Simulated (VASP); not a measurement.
# Re2C: energy above the fitted minimum against volume, fitted and tested on a withheld row

System: Re2C, 4 Re and 2 C in the cell, space group P6_3/mmc. From the study “Re2C: structure and properties in VASP”.

Method: Birch-Murnaghan fit, r2SCAN; plane waves and PAW (VASP 6.6.1). Spin-orbit coupling is left out, and with elements this heavy it would split and shift bands near the Fermi level. The k-sampling is coarse for a metal, so the Fermi level, pressures and the shape of the cell carry errors. No search among competing phases was made, and a listed structure need not be the one stable at ambient conditions. All values are for a static lattice at zero temperature.

Computed values, one withheld:

```csv
volume (Å³/atom),energy above the fitted minimum (eV/atom)
10.869,?
11.1,0.02737
11.332,0.00670
11.563,0.00000
11.794,0.00580
12.025,0.02279
12.257,0.04984
```

What energy above the fitted minimum should the row at volume = 10.869 Å³/atom hold? Fit a suitable law to the other rows.

**Law.** Energy against volume follows the Birch–Murnaghan form, which is a polynomial in the Eulerian strain: third order, a cubic in t = (V/11.563)^(−2/3) − 1. In symbols, E = c0 + c1 t + c2 t² + c3 t³, with energy above the fitted minimum in eV/atom.

**Fit.** Least squares on 6 rows gives c0 = 1.6812e-5, c1 = 0.015227, c2 = 35.061 and c3 = 9.3338.

```csv
volume (Å³/atom),t,computed,fit,computed − fit
11.1,0.027618,0.02737,0.027377,-0.000007
11.332,0.013544,0.00670,0.006678,0.000022
11.563,0,0.00000,0.000017,-0.000017
11.794,-0.0131,0.00580,0.005814,-0.000014
12.025,-0.02578,0.02279,0.022766,0.000024
12.257,-0.038113,0.04984,0.049848,-0.000008
```

The slope vanishes at t = -2.17e-4, so the minimum lies at V = 11.563 × (1 + t)^(−3/2) = 11.57 Å³/atom. There B = V d²E/dV² = (4/9)(1 + t)² (d²E/dt²) / V = 431 GPa.

**Prediction.** At volume = 10.869 Å³/atom, t = 0.042127, so the law predicts 0.063578 eV/atom. The computed value is 0.06358 eV/atom, within one unit of its last digit of the prediction. The row lies beyond the fitted rows, so this is an extrapolation. The miss is of the size of the rounding of the printed values.

Wall times in the study that this comes from, which may hold more runs than are used here (VASP, r2SCAN, Re2C, 6 atoms, cutoff 520 eV), all on 4 MPI ranks of Intel Xeon 6975P-C (Granite Rapids), shared host:

| run | k-mesh | runs | wall time |
| --- | --- | --- | --- |
| cell relaxation | 9×9×3 | 1 | 85 s |
| SCF | 9×9×3 | 8 | 28 to 51 s each |
| SCF and bands | 9×9×3 | 1 | 2.5 min |
| SCF and DOS | 13×13×4 | 1 | 84 s |

[Lines on the potential files, build, host, timing and source positions are cut from VASP's logs without a mark.]

[Logs are printed without paths, hosts, clocks, repeated set-up lines and the standing remarks that a program may print on its own settings, such as how far it seeks lower states.]

[Hosts, paths, dates, database ids (printed as entryN), source tags and the programs' standing remarks are cut or masked in the printed files.]

[A measured line is paired with the nearest computed mode of its activity, which favours agreement.]

[In band tables of VASP the shares of atoms and orbitals are scaled to a sum of 1 inside the atoms' spheres.]
